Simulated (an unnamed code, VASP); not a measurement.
# Hf3N4 (Pnma) in two plane-wave programs, part 2 of 3

Aim: how closely do two programs agree when they are given the same cell, functional and k mesh? Of the first pair: The structure shown is the start of the unnamed-code relaxation below; VASP solves that cell, so the two are compared at the walk's first step.

VASP 6.6.1 and the unnamed code.

So far: The starting structure; the unnamed code: relaxation, PBEsol.

### 3. VASP: single point, PBEsol, start cell, pair 1

Level of this step: PBEsol; plane waves and PAW (Hf_pv, N) (VASP).

The same cell, functional, mesh and smearing now go to VASP, with its own data sets.

Lines of VASP's logs that name or quote its potential files are left out.

File INCAR:

```
SYSTEM = Hf3N4
PREC = Accurate
ENCUT = 520
EDIFF = 1E-06
NELM = 120
ISMEAR = -1
SIGMA = 0.01
LREAL = .FALSE.
ALGO = Normal
GGA = PS
NBANDS = 120
LASPH = .TRUE.
LORBIT = 11
LWAVE = .FALSE.
LCHARG = .FALSE.
ISIF = 2
GGA_COMPAT = .FALSE.
EFERMI = MIDGAP
KPAR = 4
```

File POSCAR:

```
Hf3N4
1.0
    9.7573280000      0.0000000000      0.0000000000
    0.0000000000      3.2258380000      0.0000000000
    0.0000000000      0.0000000000     10.6589210000
Hf N
12 16
Direct
    0.0694197223      0.7500001550      0.8753269679
    0.1060231859      0.7500001550      0.4067738189
    0.2271029528      0.7500001550      0.1465540461
    0.2728970472      0.2500001550      0.6465539992
    0.3939768141      0.2500001550      0.9067738658
    0.4305802777      0.2500001550      0.3753269210
    0.5694197223      0.7500001550      0.6246730790
    0.6060231859      0.7500001550      0.0932262281
    0.7271029528      0.7500001550      0.3534460008
    0.7728970472      0.2500001550      0.8534460477
    0.8939768141      0.2500001550      0.5932261811
    0.9305802777      0.2500001550      0.1246731259
    0.0085406579      0.7500001550      0.2246087573
    0.1034599841      0.2500001550      0.5296766905
    0.1411965448      0.2500001550      0.0179347422
    0.2385626475      0.2500001550      0.2852013820
    0.2614373525      0.7500001550      0.7852013351
    0.3588034552      0.7500001550      0.5179347891
    0.3965400159      0.7500001550      0.0296767374
    0.4914593421      0.2500001550      0.7246088042
    0.5085406579      0.7500001550      0.2753912896
    0.6034599841      0.2500001550      0.9703233564
    0.6411964423      0.2500001550      0.4820653047
    0.7385626475      0.2500001550      0.2147986649
    0.7614373525      0.7500001550      0.7147987118
    0.8588034552      0.7500001550      0.9820652578
    0.8965400159      0.7500001550      0.4703233095
    0.9914593421      0.2500001550      0.7753912427
```

File KPOINTS:

```
Automatic mesh
0
Gamma
3 8 3
0 0 0
```

The projector-augmented-wave data sets are Hf_pv and N (PBE family, release 64).

Run with:

```console
> mpirun -np 4 vasp_std
```

Numbers of over 12 decimals in the logs are rounded to 6 here.

Log:

```text
[banner, memory and clock lines left out]
running    4 mpi-ranks, on    1 nodes
 distrk:  each k-point on    1 cores,    4 groups
 distr:  one band on    1 cores,    1 groups

 POSCAR found type information on POSCAR HfN
 POSCAR found :  2 types and      28 ions
|                                                                             |
|               ----> ADVICE to this user running VASP <----                  |
|                                                                             |
|     You have a (more or less) 'large supercell' and for larger cells it     |
|     might be more efficient to use real-space projection operators.         |
|     Therefore, try LREAL= Auto in the INCAR file.                           |
|     Mind: For very accurate calculation, you might also keep the            |
|     reciprocal projection scheme (i.e. LREAL=.FALSE.).                      |
|                                                                             |

|                                                                             |
|               ----> ADVICE to this user running VASP <----                  |
|                                                                             |
|     You enforced a specific xc type in the INCAR file but a different       |
|     [... a line on the potential file left out ...]
|     I HOPE YOU KNOW WHAT YOU ARE DOING!                                     |
|                                                                             |

 LDA part: xc-table for (Slater+PW92), standard interpolation
 POSCAR, INCAR and KPOINTS ok, starting setup
 FFT: planning ... GRIDC
 FFT: planning ... GRID_SOFT
 FFT: planning ... GRID
 WAVECAR not read
 entering main loop
       N       E                     dE             d eps       ncg     rms          rms(c)
DAV:   1     0.122103422326E+04    0.12210E+04   -0.11020E+05  4800   0.166E+03
DAV:   2    -0.257760253896E+03   -0.14788E+04   -0.14189E+04  5808   0.437E+02
DAV:   3    -0.365095671934E+03   -0.10734E+03   -0.10634E+03  5616   0.952E+01
DAV:   4    -0.367493715349E+03   -0.23980E+01   -0.23868E+01  5624   0.152E+01
DAV:   5    -0.367556558766E+03   -0.62843E-01   -0.62728E-01  5584   0.215E+00    0.197E+02
DAV:   6    -0.314916379939E+03    0.52640E+02   -0.31155E+02  5320   0.398E+01    0.153E+02
DAV:   7    -0.314581869937E+03    0.33451E+00   -0.29260E+01  5448   0.150E+01    0.493E+01
DAV:   8    -0.314097859160E+03    0.48401E+00   -0.33257E+00  5952   0.465E+00    0.789E+00
DAV:   9    -0.314017957611E+03    0.79902E-01   -0.33030E-01  5512   0.225E+00    0.541E+00
DAV:  10    -0.314019709450E+03   -0.17518E-02   -0.98243E-02  5864   0.916E-01    0.814E-01
DAV:  11    -0.314016803027E+03    0.29064E-02   -0.12557E-02  6264   0.460E-01    0.441E-01
DAV:  12    -0.314017170997E+03   -0.36797E-03   -0.28137E-03  5480   0.161E-01    0.719E-01
DAV:  13    -0.314016990312E+03    0.18068E-03   -0.73982E-04  5720   0.102E-01    0.130E-01
DAV:  14    -0.314017002411E+03   -0.12099E-04   -0.17243E-04  5720   0.387E-02    0.744E-02
DAV:  15    -0.314016998473E+03    0.39386E-05   -0.11638E-05  5088   0.128E-02    0.355E-02
DAV:  16    -0.314016995302E+03    0.31708E-05   -0.98215E-06  5544   0.108E-02    0.244E-02
DAV:  17    -0.314016995913E+03   -0.61162E-06   -0.25728E-06  3712   0.547E-03
   1 F= -.31401700E+03 E0= -.31401700E+03  d E =-.141406E-22
```

Parts of OUTCAR (step 3):

```text
ion  position               nearest neighbor table
   1  0.069  0.750  0.875-  28 2.08  28 2.08  17 2.11  15 2.32  15 2.32  26 2.35   3 3.27  10 3.32
                            10 3.32  12 3.39  12 3.39   4 3.53   4 3.53   5 3.57   5 3.57  11 3.82
   2  0.106  0.750  0.407-  14 2.08  14 2.08  27 2.15  13 2.16  16 2.44  16 2.44  18 2.74   3 3.01
                            11 3.29  11 3.29   4 3.43   4 3.43   6 3.57   6 3.57   9 3.74  12 3.82
   3  0.227  0.750  0.147-  19 2.07  16 2.19  16 2.19  15 2.28  15 2.28  13 2.29   2 3.01   1 3.27
                            12 3.32  12 3.32   5 3.43   5 3.43   6 3.53   6 3.53   8 3.74
   4  0.273  0.250  0.647-  14 2.07  17 2.19  17 2.19  18 2.28  18 2.28  20 2.29   5 3.01   6 3.27
                             7 3.32   7 3.32   2 3.43   2 3.43   1 3.53   1 3.53  11 3.74
   5  0.394  0.250  0.907-  19 2.08  19 2.08  22 2.15  20 2.16  17 2.44  17 2.44  15 2.74   4 3.01
                             8 3.29   8 3.29   3 3.43   3 3.43   1 3.57   1 3.57  10 3.74   7 3.82
   6  0.431  0.250  0.375-  21 2.08  21 2.08  16 2.11  18 2.32  18 2.32  23 2.35   4 3.27   9 3.32
                             9 3.32   7 3.39   7 3.39   3 3.53   3 3.53   2 3.57   2 3.57   8 3.82
   7  0.569  0.750  0.625-  20 2.08  20 2.08  25 2.11  23 2.32  23 2.32  18 2.35   9 3.27   4 3.32
                             4 3.32   6 3.39   6 3.39  10 3.53  10 3.53  11 3.57  11 3.57   5 3.82
   8  0.606  0.750  0.093-  22 2.08  22 2.08  19 2.15  21 2.16  24 2.44  24 2.44  26 2.74   9 3.01
                             5 3.29   5 3.29  10 3.43  10 3.43  12 3.57  12 3.57   3 3.74   6 3.82
   9  0.727  0.750  0.353-  27 2.07  24 2.19  24 2.19  23 2.28  23 2.28  21 2.29   8 3.01   7 3.27
                             6 3.32   6 3.32  11 3.43  11 3.43  12 3.53  12 3.53   2 3.74
  10  0.773  0.250  0.853-  22 2.07  25 2.19  25 2.19  26 2.28  26 2.28  28 2.29  11 3.01  12 3.27
                             1 3.32   1 3.32   8 3.43   8 3.43   7 3.53   7 3.53   5 3.74
  11  0.894  0.250  0.593-  27 2.08  27 2.08  14 2.15  28 2.16  25 2.44  25 2.44  23 2.74  10 3.01
                             2 3.29   2 3.29   9 3.43   9 3.43   7 3.57   7 3.57   4 3.74   1 3.82
  12  0.931  0.250  0.125-  13 2.08  13 2.08  24 2.11  26 2.32  26 2.32  15 2.35  10 3.27   3 3.32
                             3 3.32   1 3.39   1 3.39   9 3.53   9 3.53   8 3.57   8 3.57   2 3.82
  13  0.009  0.750  0.225-  12 2.08  12 2.08   2 2.16   3 2.29
  14  0.103  0.250  0.530-   4 2.07   2 2.08   2 2.08  11 2.15
  15  0.141  0.250  0.018-   3 2.28   3 2.28   1 2.32   1 2.32  12 2.35   5 2.74
  16  0.239  0.250  0.285-   6 2.11   3 2.19   3 2.19   2 2.44   2 2.44
  17  0.261  0.750  0.785-   1 2.11   4 2.19   4 2.19   5 2.44   5 2.44
  18  0.359  0.750  0.518-   4 2.28   4 2.28   6 2.32   6 2.32   7 2.35   2 2.74
  19  0.397  0.750  0.030-   3 2.07   5 2.08   5 2.08   8 2.15
  20  0.491  0.250  0.725-   7 2.08   7 2.08   5 2.16   4 2.29
  21  0.509  0.750  0.275-   6 2.08   6 2.08   8 2.16   9 2.29
  22  0.603  0.250  0.970-  10 2.07   8 2.08   8 2.08   5 2.15
  23  0.641  0.250  0.482-   9 2.28   9 2.28   7 2.32   7 2.32   6 2.35  11 2.74
  24  0.739  0.250  0.215-  12 2.11   9 2.19   9 2.19   8 2.44   8 2.44
  25  0.761  0.750  0.715-   7 2.11  10 2.19  10 2.19  11 2.44  11 2.44
  26  0.859  0.750  0.982-  10 2.28  10 2.28  12 2.32  12 2.32   1 2.35   8 2.74
  27  0.897  0.750  0.470-   9 2.07  11 2.08  11 2.08   2 2.15
  28  0.991  0.250  0.775-   1 2.08   1 2.08  11 2.16  10 2.29

  LATTYP: Found a simple orthorhombic cell.
 ALAT       =     3.2258380000
 B/A-ratio  =     3.0247420980
 C/A-ratio  =     3.3042331946

 Subroutine GETGRP returns: Found  8 space group operations
 (whereof  2 operations were pure point group operations)

The static configuration has the point symmetry S_2 .
 The point group associated with its full space group is D_2h.

 Found     20 irreducible k-points:

   k-points           NKPTS =     20   k-points in BZ     NKDIM =     20   number of bands    NBANDS=    120

   dimension x,y,z NGX =    80 NGY =   24 NGZ =   80
   dimension x,y,z NGXF=   160 NGYF=   48 NGZF=  160

   ENCUT  =  520.0 eV  38.22 Ry    6.18 a.u.  18.14  6.00 19.82*2*pi/ulx,y,z

   NELECT =     200.0000    total number of electrons

 k-points in reciprocal lattice and weights: Automatic mesh
   0.00000000  0.00000000  0.00000000       0.014
   0.33333333  0.00000000  0.00000000       0.028
   0.00000000  0.12500000  0.00000000       0.028
   0.33333333  0.12500000  0.00000000       0.056
   0.00000000  0.25000000  0.00000000       0.028
   0.33333333  0.25000000  0.00000000       0.056
   0.00000000  0.37500000  0.00000000       0.028
   0.33333333  0.37500000  0.00000000       0.056
   0.00000000  0.50000000  0.00000000       0.014
[...]
0.00000000  0.50000000  0.33333333       0.028
   0.33333333  0.50000000  0.33333333       0.056

 average (electrostatic) potential at core
       1 -35.8680       2 -36.0257       3 -36.2034       4 -36.2034       5 -36.0257
       6 -35.8680       7 -35.8680       8 -36.0257       9 -36.2034      10 -36.2034
      11 -36.0257      12 -35.8680      13 -61.8238      14 -61.9738      15 -62.3343
      16 -62.0454      17 -62.0453      18 -62.3343      19 -61.9738      20 -61.8238
      21 -61.8238      22 -61.9738      23 -62.3343      24 -62.0454      25 -62.0453
      26 -62.3343      27 -61.9738      28 -61.8238

 E-fermi :   5.7623

 k-point     1 :       0.0000    0.0000    0.0000
  band No.  band energies     occupation
    ...
     96       4.6234      2.00000
     97       4.7487      2.00000
     98       4.8050      2.00000
     99       4.8750      2.00000
    100       5.2793      2.00000
    101       6.2453      0.00000
    102       6.6557      0.00000
    103       6.8412      0.00000
    104       7.1108      0.00000
    105       7.4272      0.00000
    ...

 k-point     2 :       0.3333    0.0000    0.0000
  band No.  band energies     occupation
    ...
     96       4.5859      2.00000
     97       4.6111      2.00000
     98       4.6609      2.00000
     99       4.6772      2.00000
    100       4.8452      2.00000
    101       6.3626      0.00000
    102       6.5535      0.00000
    103       7.0341      0.00000
    104       7.2705      0.00000
    105       7.4902      0.00000
    ...

 k-point     3 :       0.0000    0.1250    0.0000
  band No.  band energies     occupation
    ...
     96       4.4485      2.00000
     97       4.4790      2.00000
     98       4.6546      2.00000
     99       4.7604      2.00000
    100       5.0580      2.00000
    101       6.7980      0.00000
    102       7.0820      0.00000
    103       7.1450      0.00000
    104       7.5173      0.00000
    105       7.9479      0.00000
    ...

  Total       -6.6401227     -6.1596633     -6.1756254      0.0000000      0.0000000      0.0000000
  in kB      -31.7102733    -29.4158127    -29.4920409      0.0000000      0.0000000      0.0000000
  external PRESSURE =     -30.2060423 kB  Pullay stress =       0.0000000 kB

  energy-cutoff  :      520.00
  volume of cell :      335.50
      direct lattice vectors                 reciprocal lattice vectors
     9.757328000  0.000000000  0.000000000     0.102487074  0.000000000  0.000000000
     0.000000000  3.225838000  0.000000000     0.000000000  0.309996968  0.000000000
     0.000000000  0.000000000 10.658921000     0.000000000  0.000000000  0.093818127

 POSITION                                       TOTAL-FORCE (eV/Angst)
 -----------------------------------------------------------------------------------
      0.67735      2.41938      9.33004         0.018600     -0.000000      0.130321
      1.03450      2.41938      4.33577         0.106174      0.000000     -0.013515
      2.21592      2.41938      1.56211        -0.035548      0.000000     -0.007693
      2.66275      0.80646      6.89157         0.035548      0.000000     -0.007693
      3.84416      0.80646      9.66523        -0.106174      0.000000     -0.013515
      4.20131      0.80646      4.00058        -0.018600      0.000000      0.130321
      5.55602      2.41938      6.65834         0.018600      0.000000     -0.130321
      5.91317      2.41938      0.99369         0.106174     -0.000000      0.013515
      7.09458      2.41938      3.76735        -0.035548      0.000000      0.007693
      7.54141      0.80646      9.09681         0.035548      0.000000      0.007693
      8.72282      0.80646      6.32315        -0.106174      0.000000      0.013515
      9.07998      0.80646      1.32888        -0.018600      0.000000     -0.130321
      0.08333      2.41938      2.39409         0.029132      0.000000      0.055793
      1.00949      0.80646      5.64578        -0.087650      0.000000     -0.001004
      1.37770      0.80646      0.19117         0.029196      0.000000     -0.017595
      2.32773      0.80646      3.03994        -0.105192      0.000000      0.001092
      2.55093      2.41938      8.36940         0.105192      0.000000      0.001092
      3.50096      2.41938      5.52063        -0.029196      0.000000     -0.017595
      3.86917      2.41938      0.31632         0.087650      0.000000     -0.001004
      4.79533      0.80646      7.72355        -0.029132      0.000000      0.055793
      4.96200      2.41938      2.93537         0.029132      0.000000     -0.055793
      5.88816      0.80646     10.34260        -0.087650      0.000000      0.001004
      6.25636      0.80646      5.13830         0.029196      0.000000      0.017595
      7.20640      0.80646      2.28952        -0.105192      0.000000     -0.001092
      7.42959      2.41938      7.61898         0.105192      0.000000     -0.001092
      8.37963      2.41938     10.46776        -0.029196      0.000000      0.017595
      8.74784      2.41938      5.01314         0.087650      0.000000      0.001004
      9.67399      0.80646      8.26483        -0.029132      0.000000     -0.055793
 -----------------------------------------------------------------------------------
    total drift:                               -0.003409     -0.003191      0.001640

  FREE ENERGIE OF THE ION-ELECTRON SYSTEM (eV)
  ---------------------------------------------------
  free  energy   TOTEN  =      -314.0169959134 eV

  energy  without entropy=     -314.0169959134  energy(sigma->0) =     -314.01699591

 total charge
# of ion       s       p       d       tot
------------------------------------------
    1        0.346   6.681   1.626   8.652
    2        0.329   6.609   1.661   8.599
    3        0.327   6.643   1.591   8.562
    4        0.327   6.643   1.591   8.562
    5        0.329   6.609   1.661   8.599
    6        0.346   6.681   1.626   8.652
    7        0.346   6.681   1.626   8.652
    8        0.329   6.609   1.661   8.599
    9        0.327   6.643   1.591   8.562
   10        0.327   6.643   1.591   8.562
   11        0.329   6.609   1.661   8.599
   12        0.346   6.681   1.626   8.652
   13        1.249   2.520   0.000   3.769
   14        1.252   2.566   0.000   3.818
   15        1.230   2.450   0.000   3.680
   16        1.237   2.497   0.000   3.733
   17        1.237   2.497   0.000   3.733
   18        1.230   2.450   0.000   3.680
   19        1.252   2.566   0.000   3.818
   20        1.249   2.520   0.000   3.769
   21        1.249   2.520   0.000   3.769
   22        1.252   2.566   0.000   3.818
   23        1.230   2.450   0.000   3.680
   24        1.237   2.497   0.000   3.733
   25        1.237   2.497   0.000   3.733
   26        1.230   2.450   0.000   3.680
   27        1.252   2.566   0.000   3.818
   28        1.249   2.520   0.000   3.769
--------------------------------------------------
tot         23.875 119.865  19.512 163.253

[... 3 further parts left out ...]
```

Harder data sets than Hf_pv exist (the GW ones), and pressures, volumes and forces can shift noticeably with them.

### 4. Side by side

Known differences besides the potentials themselves: the data sets hold 392 valence electrons in the unnamed code (on its default PAW (the set named soft_2) files) and 200 in VASP; the cutoff is 420 eV in the unnamed code and 520 eV in VASP; the unnamed code makes its cores anew for this functional, VASP keeps those of its PBE data sets. Total energies have different zeros and are not compared.

Forces on 7 of the 28 atoms, those with the largest forces and the largest differences (eV/Å; atoms numbered as in POSCAR):

| atom | unnamed code x, y, z | VASP x, y, z |
| --- | --- | --- |
| Hf2 | 0.153, 0.000, -0.039 | 0.106, 0.000, -0.014 |
| Hf5 | -0.153, 0.000, -0.039 | -0.106, 0.000, -0.014 |
| Hf6 | -0.029, 0.000, 0.145 | -0.019, 0.000, 0.130 |
| Hf7 | 0.029, 0.000, -0.145 | 0.019, 0.000, -0.130 |
| Hf8 | 0.153, 0.000, 0.039 | 0.106, 0.000, 0.014 |
| Hf11 | -0.153, 0.000, 0.039 | -0.106, 0.000, 0.014 |
| Hf12 | -0.029, 0.000, -0.145 | -0.019, 0.000, -0.130 |

The forces differ by 20 meV/Å r.m.s., which is 38.5 % of the r.m.s. force of 0.051 eV/Å (both taken over all components).

### 5. The unnamed code: relaxation, PBEsol

This run makes the geometry at which the two programs are then compared. The cell compared in this pair holds 332.79 Å³, against 335.50 Å³ for the pair before.

The structure compared here is the end of the unnamed-code relaxation.

This is the run of step 2 again, met here at its other cell.

[end of part 2 of 3]

[Lines on the potential files, build, host, timing and source positions are cut from VASP's logs without a mark.]

[Logs are printed without paths, hosts, clocks, repeated set-up lines and the standing remarks that a program may print on its own settings, such as how far it seeks lower states.]

[Hosts, paths, dates, database ids (printed as entryN), source tags and the programs' standing remarks are cut or masked in the printed files.]

[VASP runs that did not converge can be left out without a line of their own.]
